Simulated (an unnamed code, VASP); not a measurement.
# Cross-check of AlN between VASP and the unnamed code, part 2 of 2

Wanted: the spread between two codes on one cell, functional and k mesh. The cell is taken from a series of runs on this material, whose earlier steps may have relaxed, scaled, displaced or heated it; both programs get it as it stands.

VASP 6.6.1 and the unnamed code.

So far: Set-up; the unnamed code: dielectric response, PBEsol.

### Step 3. VASP: dielectric response, PBEsol

Level of this step: PBEsol; plane waves and PAW (Al, N) (VASP).

The same cell, functional and mesh now go to VASP, with its own data sets.

Lines of VASP's logs that name or quote its potential files are left out.

INCAR reads:

```
SYSTEM = AlN
PREC = Accurate
ENCUT = 520
EDIFF = 1E-08
NELM = 120
ISMEAR = 0
SIGMA = 0.01
LREAL = .FALSE.
ALGO = Normal
GGA = PS
NBANDS = 14
LORBIT = 11
LWAVE = .FALSE.
LCHARG = .FALSE.
ISIF = 2
LEPSILON = .TRUE.
LASPH = .TRUE.
GGA_COMPAT = .FALSE.
EFERMI = MIDGAP
```

POSCAR reads:

```
AlN
1.0
    3.1137877247      0.0000000000      0.0000000000
   -1.5568938623      2.6966192715      0.0000000000
    0.0000000000      0.0000000000      4.9835179010
Al N
2 2
Direct
    0.6666666667      0.3333333333      0.4990067310
    0.3333333333      0.6666666667      0.9990067310
    0.6666666667      0.3333333333      0.8809932690
    0.3333333333      0.6666666667      0.3809932690
```

KPOINTS reads:

```
Automatic mesh
0
Gamma
8 8 5
0 0 0
```

The projector-augmented-wave data sets are Al and N (PBE family, release 64).

Launch:

```console
$ mpirun -np 1 vasp_std
```

Numbers of over 12 decimals in the logs are rounded to 6 here.

The log of the run:

```text
[banner, memory and clock lines left out]
running    1 mpi-ranks, on    1 nodes
 distrk:  each k-point on    1 cores,    1 groups
 distr:  one band on    1 cores,    1 groups

 POSCAR found type information on POSCAR AlN
 POSCAR found :  2 types and       4 ions
|                                                                             |
|               ----> ADVICE to this user running VASP <----                  |
|                                                                             |
|     You enforced a specific xc type in the INCAR file but a different       |
|     [... a line on the potential file left out ...]
|     I HOPE YOU KNOW WHAT YOU ARE DOING!                                     |
|                                                                             |

 LDA part: xc-table for (Slater+PW92), standard interpolation
 POSCAR, INCAR and KPOINTS ok, starting setup
 FFT: planning ... GRIDC
 FFT: planning ... GRID_SOFT
 FFT: planning ... GRID
 WAVECAR not read
 entering main loop
       N       E                     dE             d eps       ncg     rms          rms(c)
DAV:   1     0.444156395321E+02    0.44416E+02   -0.74620E+03   840   0.102E+03
DAV:   2    -0.320695591077E+02   -0.76485E+02   -0.70410E+02  1218   0.205E+02
DAV:   3    -0.357323009923E+02   -0.36627E+01   -0.36455E+01  1122   0.465E+01
DAV:   4    -0.357579985052E+02   -0.25698E-01   -0.25694E-01   960   0.452E+00
DAV:   5    -0.357583331543E+02   -0.33465E-03   -0.33461E-03  1116   0.518E-01    0.117E+01
DAV:   6    -0.313558675325E+02    0.44025E+01   -0.11912E+01  1050   0.255E+01    0.424E+00
DAV:   7    -0.313491829695E+02    0.66846E-02   -0.75586E-01   972   0.594E+00    0.288E+00
DAV:   8    -0.313184044397E+02    0.30779E-01   -0.90396E-02   978   0.270E+00    0.555E-01
DAV:   9    -0.313120227145E+02    0.63817E-02   -0.21157E-02  1128   0.107E+00    0.251E-01
DAV:  10    -0.313124184859E+02   -0.39577E-03   -0.18106E-03   978   0.291E-01    0.165E-01
DAV:  11    -0.313123343890E+02    0.84097E-04   -0.16084E-04  1128   0.978E-02    0.354E-02
DAV:  12    -0.313123328538E+02    0.15352E-05   -0.61902E-06   996   0.225E-02    0.517E-03
DAV:  13    -0.313123323756E+02    0.47822E-06   -0.32633E-06  1122   0.136E-02    0.453E-03
DAV:  14    -0.313123323468E+02    0.28782E-07   -0.24896E-07  1014   0.426E-03    0.143E-03
DAV:  15    -0.313123323772E+02   -0.30446E-07   -0.18485E-08  1012   0.110E-03    0.127E-04
DAV:  16    -0.313123323773E+02   -0.51386E-10   -0.66165E-10   630   0.274E-04
   1 F= -.31312332E+02 E0= -.31312332E+02  d E =0.000000E+00
 Linear response reoptimize wavefunctions to high precision
DAV:   1    -0.313123323797E+02   -0.24451E-08   -0.74131E-11   714   0.871E-05
DAV:   2    -0.313123323797E+02    0.56275E-10   -0.11034E-11   576   0.268E-05
 Linear response G [H, r] |phi>, progress :
  Direction:   1
       N       E                     dE             d eps       ncg     rms
RMM:   1    -0.625566190568E+02   -0.62557E+02    0.88082E+01  2038   0.722E+01
RMM:   2    -0.542782659922E+02    0.82784E+01   -0.31301E+00  1403   0.151E+01
RMM:   3    -0.543338050714E+02   -0.55539E-01   -0.31557E-02  1516   0.156E+00
RMM:   4    -0.543356683634E+02   -0.18633E-02   -0.56637E-03  1621   0.237E-01
RMM:   5    -0.543352684416E+02    0.39992E-03   -0.81195E-04  1617   0.350E-02
RMM:   6    -0.543351984682E+02    0.69973E-04   -0.85981E-05  1676   0.633E-03
RMM:   7    -0.543351907610E+02    0.77072E-05   -0.11202E-05  1660   0.108E-03
RMM:   8    -0.543351897555E+02    0.10055E-05   -0.15514E-05  1568   0.281E-04
RMM:   9    -0.543351898582E+02   -0.10269E-06   -0.20885E-05  1183   0.150E-04
RMM:  10    -0.543351900555E+02   -0.19734E-06   -0.91146E-06  1120   0.136E-04
RMM:  11    -0.543351899924E+02    0.63105E-07   -0.14093E-05  1086   0.137E-04
RMM:  12    -0.543351899908E+02    0.15669E-08   -0.58686E-06  1055   0.136E-04
 Linear response G [H, r] |phi>, progress :
  Direction:   2
       N       E                     dE             d eps       ncg     rms
RMM:   1    -0.668103157773E+02   -0.66810E+02    0.15834E+01  1928   0.712E+01
RMM:   2    -0.623556290718E+02    0.44547E+01   -0.28585E+00  1407   0.140E+01
RMM:   3    -0.623847885037E+02   -0.29159E-01   -0.49205E-02  1490   0.148E+00
RMM:   4    -0.623842468954E+02    0.54161E-03   -0.28186E-03  1599   0.227E-01
RMM:   5    -0.623840706345E+02    0.17626E-03   -0.22858E-04  1613   0.326E-02
RMM:   6    -0.623840522306E+02    0.18404E-04   -0.20547E-05  1673   0.590E-03
RMM:   7    -0.623840485045E+02    0.37262E-05    0.16287E-05  1655   0.968E-04
RMM:   8    -0.623840479037E+02    0.60077E-06    0.15466E-05  1542   0.250E-04
RMM:   9    -0.623840482922E+02   -0.38847E-06    0.13107E-05  1166   0.138E-04
RMM:  10    -0.623840478039E+02    0.48830E-06    0.18424E-05  1112   0.128E-04
RMM:  11    -0.623840478162E+02   -0.12347E-07    0.11995E-05  1092   0.129E-04
RMM:  12    -0.623840477156E+02    0.10065E-06    0.21840E-05  1068   0.128E-04
 Linear response G [H, r] |phi>, progress :
  Direction:   3
       N       E                     dE             d eps       ncg     rms
RMM:   1    -0.662030667085E+02   -0.66203E+02    0.35067E+01  1926   0.708E+01
RMM:   2    -0.582944162384E+02    0.79087E+01   -0.30859E+00  1383   0.143E+01
RMM:   3    -0.583245597748E+02   -0.30144E-01   -0.35756E-02  1491   0.147E+00
[...]
RMM:   9    -0.583255692617E+02   -0.29140E-07    0.11677E-06  1120   0.137E-04
RMM:  10    -0.583255692638E+02   -0.20571E-08    0.51615E-06  1022   0.125E-04
RMM:  11    -0.583255692632E+02    0.55257E-09   -0.77699E-07  1031   0.125E-04
RMM:  12    -0.583255692633E+02   -0.17060E-10    0.74857E-07   958   0.125E-04
 Linear response to external field (no local field effect), progress :
  Direction:   1
       N       E                     dE             d eps       ncg     rms          rms(c)
RMM:   1    -0.348522132227E+00   -0.34852E+00   -0.11416E+00  1753   0.304E+00
RMM:   2    -0.358492728425E+00   -0.99706E-02   -0.46895E-03  1445   0.429E-01
RMM:   3    -0.358581779515E+00   -0.89051E-04   -0.81219E-05  1503   0.480E-02
RMM:   4    -0.358583737221E+00   -0.19577E-05   -0.23020E-06  1557   0.730E-03
RMM:   5    -0.358583783396E+00   -0.46175E-07   -0.81517E-08  1545   0.121E-03
RMM:   6    -0.358583784219E+00   -0.82285E-09   -0.14709E-08  1346   0.211E-04
 change of polarisation eV/A/(eV/A) component  1 :     0.717    -0.236    -0.073
 dielectric tensor                  component  1 :     4.101    -1.019    -0.316
 Linear response to external field (no local field effect), progress :
  Direction:   2
       N       E                     dE             d eps       ncg     rms          rms(c)
RMM:   1    -0.481380289180E+00   -0.48138E+00   -0.17368E+00  1718   0.327E+00
RMM:   2    -0.492363078814E+00   -0.10983E-01   -0.60738E-03  1426   0.450E-01
RMM:   3    -0.492475741648E+00   -0.11266E-03   -0.10339E-04  1497   0.515E-02
RMM:   4    -0.492478156067E+00   -0.24144E-05   -0.31985E-06  1545   0.774E-03
RMM:   5    -0.492478217184E+00   -0.61117E-07   -0.89503E-08  1539   0.130E-03
RMM:   6    -0.492478218531E+00   -0.13473E-08   -0.15211E-09  1309   0.226E-04
 change of polarisation eV/A/(eV/A) component  2 :    -0.236     0.985    -0.054
 dielectric tensor                  component  2 :    -1.019     5.259    -0.232
 Linear response to external field (no local field effect), progress :
  Direction:   3
       N       E                     dE             d eps       ncg     rms          rms(c)
RMM:   1    -0.439159790148E+00   -0.43916E+00   -0.16274E+00  1702   0.307E+00
RMM:   2    -0.449714029288E+00   -0.10554E-01   -0.46694E-03  1424   0.400E-01
RMM:   3    -0.449780968041E+00   -0.66939E-04   -0.70268E-05  1456   0.427E-02
RMM:   4    -0.449782393193E+00   -0.14252E-05   -0.16134E-06  1513   0.615E-03
RMM:   5    -0.449782423469E+00   -0.30276E-07   -0.40279E-08  1496   0.984E-04
RMM:   6    -0.449782424717E+00   -0.12477E-08   -0.52628E-10  1239   0.169E-04
 change of polarisation eV/A/(eV/A) component  3 :    -0.073    -0.054     0.900
 dielectric tensor                  component  3 :    -0.316    -0.232     4.890
 Linear response to external field, progress :
  Direction:   1
       N       E                     dE             d eps       ncg     rms          rms(c)
RMM:   1    -0.415139239891E+00   -0.41514E+00   -0.14411E+00  5345   0.312E+00
RMM:   2    -0.425433888862E+00   -0.10295E-01   -0.52548E-03  4428   0.429E-01    0.969E-01
RMM:   3    -0.415554943922E+00    0.98789E-02   -0.82245E-03  4416   0.557E-01    0.580E-01
RMM:   4    -0.435466274514E+00   -0.19911E-01   -0.12414E-02  4601   0.694E-01    0.822E-02
RMM:   5    -0.438556150265E+00   -0.30899E-02   -0.21734E-04  4728   0.111E-01    0.124E-02
RMM:   6    -0.438762769170E+00   -0.20662E-03   -0.29359E-06  4930   0.124E-02    0.529E-03
RMM:   7    -0.438948730523E+00   -0.18596E-03   -0.60953E-07  4862   0.599E-03    0.431E-04
RMM:   8    -0.438949372595E+00   -0.64207E-06   -0.77431E-08  5011   0.553E-04    0.177E-04
RMM:   9    -0.438947824381E+00    0.15482E-05   -0.23370E-07  4556   0.283E-04    0.259E-05
RMM:  10    -0.438948474873E+00   -0.65049E-06   -0.36249E-08  3189   0.548E-05    0.636E-06
 change of polarisation eV/A/(eV/A) component  1 :     0.808    -0.044     0.000
 dielectric tensor                  component  1 :     4.494    -0.188     0.000
 Linear response to external field, progress :
  Direction:   2
       N       E                     dE             d eps       ncg     rms          rms(c)
RMM:   1    -0.415663796337E+00   -0.41566E+00   -0.14463E+00  5406   0.309E+00
RMM:   2    -0.425432335556E+00   -0.97685E-02   -0.53392E-03  4441   0.426E-01    0.968E-01
RMM:   3    -0.415564792877E+00    0.98675E-02   -0.82351E-03  4407   0.557E-01    0.581E-01
RMM:   4    -0.435477984427E+00   -0.19913E-01   -0.12440E-02  4628   0.693E-01    0.820E-02
RMM:   5    -0.438546781228E+00   -0.30688E-02   -0.21747E-04  4732   0.110E-01    0.125E-02
RMM:   6    -0.438765139504E+00   -0.21836E-03   -0.30676E-06  4957   0.126E-02    0.530E-03
RMM:   7    -0.438949238620E+00   -0.18410E-03   -0.59643E-07  4912   0.604E-03    0.416E-04
RMM:   8    -0.438949293104E+00   -0.54484E-07   -0.14829E-08  5024   0.539E-04    0.179E-04
RMM:   9    -0.438947877235E+00    0.14159E-05   -0.42639E-08  4426   0.257E-04    0.201E-05
RMM:  10    -0.438948450191E+00   -0.57296E-06    0.23266E-08  2927   0.446E-05    0.571E-06
 change of polarisation eV/A/(eV/A) component  2 :    -0.116     0.808    -0.000
 dielectric tensor                  component  2 :    -0.502     4.494    -0.000
 Linear response to external field, progress :
  Direction:   3
       N       E                     dE             d eps       ncg     rms          rms(c)
RMM:   1    -0.439159790148E+00   -0.43916E+00   -0.16274E+00  1702   0.307E+00
RMM:   2    -0.449714029286E+00   -0.10554E-01   -0.46694E-03  1424   0.400E-01    0.984E-01
RMM:   3    -0.441373309064E+00    0.83407E-02   -0.69778E-03  1374   0.526E-01    0.592E-01
RMM:   4    -0.462183898820E+00   -0.20811E-01   -0.10601E-02  1440   0.659E-01    0.780E-02
RMM:   5    -0.464826901883E+00   -0.26430E-02   -0.14978E-04  1501   0.894E-02    0.218E-02
RMM:   6    -0.465452975475E+00   -0.62607E-03   -0.14828E-05  1513   0.258E-02    0.638E-03
RMM:   7    -0.465664114279E+00   -0.21114E-03   -0.97089E-07  1515   0.743E-03    0.123E-03
RMM:   8    -0.465676232089E+00   -0.12118E-04   -0.34795E-08  1572   0.130E-03    0.202E-04
RMM:   9    -0.465676252745E+00   -0.20657E-07    0.61561E-09  1547   0.309E-04    0.359E-05
RMM:  10    -0.465675483092E+00    0.76965E-06    0.10101E-07  1065   0.572E-05    0.984E-06
 change of polarisation eV/A/(eV/A) component  3 :    -0.073    -0.054     0.860
 dielectric tensor                  component  3 :    -0.315    -0.232     4.721
 Born effective charges drift removed
```

From OUTCAR (step 3):

```text
ion  position               nearest neighbor table
   1  0.667  0.333  0.499-   4 1.89   4 1.89   4 1.89   3 1.90   2 3.07   2 3.07   2 3.07   2 3.07
                             2 3.07   2 3.07
   2  0.333  0.667  0.999-   3 1.89   3 1.89   3 1.89   4 1.90   1 3.07   1 3.07   1 3.07   1 3.07
                             1 3.07   1 3.07
   3  0.667  0.333  0.881-   2 1.89   2 1.89   2 1.89   1 1.90
   4  0.333  0.667  0.381-   1 1.89   1 1.89   1 1.89   2 1.90

  LATTYP: Found a hexagonal cell.
 ALAT       =     3.1137877247
 C/A-ratio  =     1.6004680928

 Subroutine GETGRP returns: Found 12 space group operations
 (whereof  6 operations were pure point group operations)

The static configuration has the point symmetry C_3v.
 The point group associated with its full space group is C_6v.

 Found     30 irreducible k-points:

   k-points           NKPTS =     30   k-points in BZ     NKDIM =     30   number of bands    NBANDS=     14

   dimension x,y,z NGX =    24 NGY =   24 NGZ =   40
   dimension x,y,z NGXF=    48 NGYF=   48 NGZF=   80

   ENCUT  =  520.0 eV  38.22 Ry    6.18 a.u.   5.79  5.79  9.27*2*pi/ulx,y,z

   NELECT =      16.0000    total number of electrons

 k-points in reciprocal lattice and weights: Automatic mesh
   0.00000000  0.00000000  0.00000000       0.003
   0.12500000  0.00000000  0.00000000       0.019
   0.25000000  0.00000000  0.00000000       0.019
   0.37500000  0.00000000  0.00000000       0.019
   0.50000000  0.00000000  0.00000000       0.009
   0.12500000  0.12500000  0.00000000       0.019
   0.25000000  0.12500000  0.00000000       0.038
   0.37500000  0.12500000  0.00000000       0.038
   0.25000000  0.25000000  0.00000000       0.019
[...]
0.25000000  0.25000000  0.40000000       0.038
   0.37500000  0.25000000  0.40000000       0.038

 average (electrostatic) potential at core
       1 -71.3918       2 -71.3918       3 -60.0219       4 -60.0219

  Total       -0.0065605     -0.0065605     -0.0040815     -0.0000000      0.0000000      0.0000000
  in kB       -0.2511896     -0.2511896     -0.1562720     -0.0000000      0.0000000      0.0000000
  external PRESSURE =      -0.2195504 kB  Pullay stress =       0.0000000 kB

  energy-cutoff  :      520.00
  volume of cell :       41.85
      direct lattice vectors                 reciprocal lattice vectors
     3.113787725  0.000000000  0.000000000     0.321152271  0.185417350  0.000000000
    -1.556893862  2.696619271  0.000000000     0.000000000  0.370834701  0.000000000
     0.000000000  0.000000000  4.983517901     0.000000000  0.000000000  0.200661464

 POSITION                                       TOTAL-FORCE (eV/Angst)
 -----------------------------------------------------------------------------------
      1.55689      0.89887      2.48681         0.000000     -0.000000     -0.000356
     -0.00000      1.79775      4.97857        -0.000000      0.000000     -0.000356
      1.55689      0.89887      4.39045        -0.000000      0.000000      0.000356
     -0.00000      1.79775      1.89869         0.000000     -0.000000      0.000356
 -----------------------------------------------------------------------------------
    total drift:                               -0.000000      0.000000      0.000430

 MACROSCOPIC STATIC DIELECTRIC TENSOR (including local field effects in DFT)
 ------------------------------------------------------
           4.493981     0.000000     0.000000
           0.000000     4.493981    -0.000000
           0.000000     0.000000     4.720940
 ------------------------------------------------------

 PIEZOELECTRIC TENSOR (including local field effects)  for field in x, y, z        (C/m^2)
          XX          YY          ZZ          XY          YZ          ZX
  --------------------------------------------------------------------------------
  x    -0.00000     0.00000     0.00000     0.00000     0.00000     0.33366
  y    -0.00000     0.00000    -0.00000     0.00000     0.33366     0.00000
  z     0.25711     0.25711    -0.38816     0.00000     0.00000     0.00000

 BORN EFFECTIVE CHARGES (including local field effects) (in |e|, cummulative output)
 ---------------------------------------------------------------------------------
 ion    1
    1     2.51239     0.00000     0.00000
    2     0.00000     2.51239    -0.00000
    3     0.00000     0.00000     2.67610
 ion    2
    1     2.51239     0.00000    -0.00000
    2     0.00000     2.51239     0.00000
    3     0.00000     0.00000     2.67610
 ion    3
    1    -2.51239    -0.00000     0.00000
    2    -0.00000    -2.51239    -0.00000
    3    -0.00000    -0.00000    -2.67610
 ion    4
    1    -2.51239    -0.00000    -0.00000
    2    -0.00000    -2.51239     0.00000
    3     0.00000     0.00000    -2.67610
```

### Step 4. Side by side

Known differences besides the potentials themselves: fixed occupations in the unnamed code, narrow Gaussian smearing in VASP; VASP's response is taken on the typed mesh, the unnamed code refines its own for the field response alone; the cutoff is 420 eV in the unnamed code and 520 eV in VASP; the unnamed code makes its cores anew for this functional, VASP keeps those of its PBE data sets. Total energies have different zeros and are not compared.

The two programs side by side:

```tsv
quantity	unnamed code	VASP	difference
ε∞ xx	4.50	4.49	+0.02 %
ε∞ yy	4.50	4.49	+0.02 %
ε∞ zz	4.73	4.72	+0.12 %
```

### Step 5. Summary of results

```json
{
 "difference in ε∞ zz (dielectric response, PBEsol)": "0.12 %"
}
```

What this shows: The difference in ε∞ zz is 0.12 % (dielectric response, PBEsol), within the 5 % picked in this series as the mark of a large difference. How closely two codes agree says nothing of how well the functional describes the real material.

[Lines on the potential files, build, host, timing and source positions are cut from VASP's logs without a mark.]

[Logs are printed without paths, hosts, clocks, repeated set-up lines and the standing remarks that a program may print on its own settings, such as how far it seeks lower states.]

[Hosts, paths, dates, database ids (printed as entryN), source tags and the programs' standing remarks are cut or masked in the printed files.]

[VASP runs that did not converge can be left out without a line of their own.]
